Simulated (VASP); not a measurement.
# ZrCu (Pm-3m) in VASP: a series of runs, part 2 of 2

VASP 6.6.1.

**3. Relaxation of cell and atoms, PBEsol**

This run uses another cell than the first one, of 17.21 Å³/atom.

INCAR reads:

```
SYSTEM = ZrCu
  ALGO = Normal
  EDIFF = 1E-7
  EDIFFG = -0.005
  ENCUT = 600
  GGA = PS
  IBRION = 2
  ISIF = 3
  ISMEAR = 0
  LASPH = .TRUE.
  LCHARG = .FALSE.
  LREAL = .FALSE.
  LWAVE = .FALSE.
  NELM = 100
  NSW = 100
  PREC = Accurate
  SIGMA = 0.1
```

KPOINTS reads:

```
k-points
0
G
  14 14 14
  0 0 0
```

POSCAR reads:

```
ZrCu
1.0
    3.2526642500      0.0000000000      0.0000000000
    0.0000000000      3.2526642500      0.0000000000
    0.0000000000      0.0000000000      3.2526642500
Zr Cu
1 1
Direct
    0.5000000000      0.5000000000      0.5000000000
    0.0000000000      0.0000000000      0.0000000000
```

Potentials or basis: VASP PAW PBE potentials, release 64 (Zr_sv, Cu).

On the command line:

```
cat potpaw_PBE.64/Zr_sv/POTCAR potpaw_PBE.64/Cu/POTCAR > POTCAR
mpirun -np 1 vasp_std > vasp.out
```

OUTCAR:

```text
SYSTEM = ZrCu
   EDIFF = 1E-7
   EDIFFG = -0.005
   ENCUT = 600
   GGA = PS
   IBRION = 2
   ISIF = 3
   ISMEAR = 0
   LASPH = .TRUE.
   LREAL = .FALSE.
   NELM = 100
   NSW = 100
   PREC = Accurate

 ion  position               nearest neighbor table
   1  0.500  0.500  0.500-   2 2.82   2 2.82   2 2.82   2 2.82   2 2.82   2 2.82   2 2.82   2 2.82

   2  0.000  0.000  0.000-   1 2.82   1 2.82   1 2.82   1 2.82   1 2.82   1 2.82   1 2.82   1 2.82

  LATTYP: Found a simple cubic cell.
 ALAT       =     3.2526642500

  Lattice vectors:

 A1 = (   3.2526642500,   0.0000000000,   0.0000000000)
 A2 = (   0.0000000000,   3.2526642500,   0.0000000000)
 A3 = (   0.0000000000,   0.0000000000,   3.2526642500)

Analysis of symmetry for initial positions (statically):
=====================================================================
 Subroutine PRICEL returns:
 Original cell was already a primitive cell.

 Routine SETGRP: Setting up the symmetry group for a
 simple cubic supercell.

 Subroutine GETGRP returns: Found 48 space group operations
 (whereof 48 operations were pure point group operations)
 out of a pool of 48 trial point group operations.

The static configuration has the point symmetry O_h .

Analysis of symmetry for dynamics (positions and initial velocities):
=====================================================================
 Subroutine PRICEL returns:
 Original cell was already a primitive cell.

 Routine SETGRP: Setting up the symmetry group for a
 simple cubic supercell.

 Subroutine GETGRP returns: Found 48 space group operations
 (whereof 48 operations were pure point group operations)
 out of a pool of 48 trial point group operations.

The dynamic configuration has the point symmetry O_h .

 Subroutine INISYM returns: Found 48 space group operations
 (whereof 48 operations are pure point group operations),
 and found     1 'primitive' translations

----------------------------------------------------------------------------------------

                                     Primitive cell

  volume of cell :      34.4126
[... 135 lines left out ...]
  ext. energy  EPLUGINS =         0.00000000
  ---------------------------------------------------
  free energy    TOTEN  =       -13.60840268 eV

  energy without entropy =      -13.59459212  energy(sigma->0) =      -13.60149740

------------------------ aborting loop because EDIFF is reached ----------------------------------------

  FORCE on cell =-STRESS in cart. coord.  units (eV):
  Direction    XX          YY          ZZ          XY          YZ          ZX
  --------------------------------------------------------------------------------------
  -------------------------------------------------------------------------------------
  Total       -0.6311652     -0.6311652     -0.6311652     -0.0000000      0.0000000     -0.0000000
  in kB      -29.3856917    -29.3856917    -29.3856917     -0.0000000      0.0000000     -0.0000000
  external PRESSURE =     -29.3856917 kB  Pullay stress =       0.0000000 kB
[... 59 lines left out ...]
--------------------------------------- Ionic step        3  -------------------------------------------

 number of electron      23.0000016 magnetization

 Free energy of the ion-electron system (eV)
  ---------------------------------------------------
  ext. energy  EPLUGINS =         0.00000000
  ---------------------------------------------------
  free energy    TOTEN  =       -13.61584754 eV

  energy without entropy =      -13.60233939  energy(sigma->0) =      -13.60909346

 E-fermi :   8.8669     XC(G=0): -12.0168

 val. band max:        8.8465594543   @ k =   0.1429   0.0714   0.0714
 cond. band min:       8.8690228797   @ k =   0.2143   0.2143   0.1429
 fundamental gap:      0.0224634254
 Fermi energy:         8.8668919878

 k-point     1 :       0.0000    0.0000    0.0000
  band No.  band energies     occupation
      1     -39.7843      2.00000
      2     -17.6157      2.00000
      3     -17.6157      2.00000
      4     -17.6157      2.00000
      5       1.5536      2.00000
      6       4.6299      2.00000
      7       4.6299      2.00000
      8       5.7662      2.00000
      9       5.7662      2.00000
     10       5.7662      2.00000
     11       8.7727      1.81738
     12       8.7727      1.81738
     13      12.9854      0.00000
     14      12.9854      0.00000
[... 401 lines left out ...]
      2     -18.0192      2.00000
      3     -17.7775      2.00000
      4     -17.5608      2.00000
      5       4.0219      2.00000
      6       5.0507      2.00000
      7       5.5098      2.00000
      8       5.5494      2.00000
      9       5.7412      2.00000
     10       5.8743      2.00000
     11       7.8862      2.00000
     12       8.9904      0.08069
     13       9.9560      0.00000
     14      10.7829      0.00000
     15      12.3053      0.00000

 [... further k-points ...]

------------------------ aborting loop because EDIFF is reached ----------------------------------------

  FORCE on cell =-STRESS in cart. coord.  units (eV):
  Direction    XX          YY          ZZ          XY          YZ          ZX
  --------------------------------------------------------------------------------------
  -------------------------------------------------------------------------------------
  Total       -0.0034071     -0.0034071     -0.0034071      0.0000000     -0.0000000      0.0000000
  in kB       -0.1623850     -0.1623850     -0.1623850      0.0000000     -0.0000000      0.0000000
  external PRESSURE =      -0.1623850 kB  Pullay stress =       0.0000000 kB
[... 17 lines left out ...]
  FREE ENERGIE OF THE ION-ELECTRON SYSTEM (eV)
  ---------------------------------------------------
  free  energy   TOTEN  =       -13.6158475422 eV

  energy  without entropy=      -13.6023393872  energy(sigma->0) =      -13.60909346

 reached required accuracy - stopping structural energy minimisation
```

CONTCAR:

```text
ZrCu
   1.00000000000000
     3.2273807269209787   -0.0000000000000000   -0.0000000000000000
    -0.0000000000000000    3.2273807269209787   -0.0000000000000000
     0.0000000000000000    0.0000000000000000    3.2273807269209787
  Zr              Cu
     1     1
Direct
     0.5000000000000000    0.5000000000000000    0.5000000000000000
     0.0000000000000000    0.0000000000000000    0.0000000000000000

  0.00000000E+00  0.00000000E+00  0.00000000E+00
  0.00000000E+00  0.00000000E+00  0.00000000E+00
```

Run time: 2.9 min. Hardware: 1 thread of Intel Xeon Platinum 8259CL at 2.50GHz (Skylake/Cascade Lake), shared host; peak memory 0.23 GiB.

What came out:

```yaml
Free_energy: -13.6158 eV
Relaxed_volume: 16.81 Å³/atom
Relaxed_cell: a = 3.227 Å, b = 3.227 Å, c = 3.227 Å, α = 90.00°, β = 90.00°, γ = 90.00°
Space_group_after_relaxing_to_0.1_Å: Pm-3m (No. 221)
Energy_gained_by_relaxing: 3.7 meV/atom
Ionic_steps: 3
Pressure_after_relaxing: 0.0 GPa
Band_gap_on_the_k_mesh: zero (an odd number of electrons rules out a gap without spin polarisation)
```

Step by step:
```
step  energy change (eV)  largest force (eV/Å)  pressure (GPa)  volume (Å³)
   1              0.0000                0.0000           -2.94        34.41
   2             -0.0004                0.0000            3.06        32.86
   3             -0.0074                0.0000           -0.02        33.62
```

Final structure:
```cif
data_structure
_symmetry_space_group_name_H-M 'P 1'
_symmetry_Int_Tables_number 1
_cell_length_a 3.2274
_cell_length_b 3.2274
_cell_length_c 3.2274
_cell_angle_alpha 90.000
_cell_angle_beta 90.000
_cell_angle_gamma 90.000
_cell_volume 33.62
loop_
_atom_site_label
_atom_site_type_symbol
_atom_site_fract_x
_atom_site_fract_y
_atom_site_fract_z
_atom_site_occupancy
Zr1 Zr 0.50000 0.50000 0.50000 1
Cu1 Cu 0.00000 0.00000 0.00000 1
```

Caveat: the PAW data sets were made with another functional, which shifts forces and pressure a little.

The gap in the log of VASP goes by the Fermi energy; the results here count the filled bands.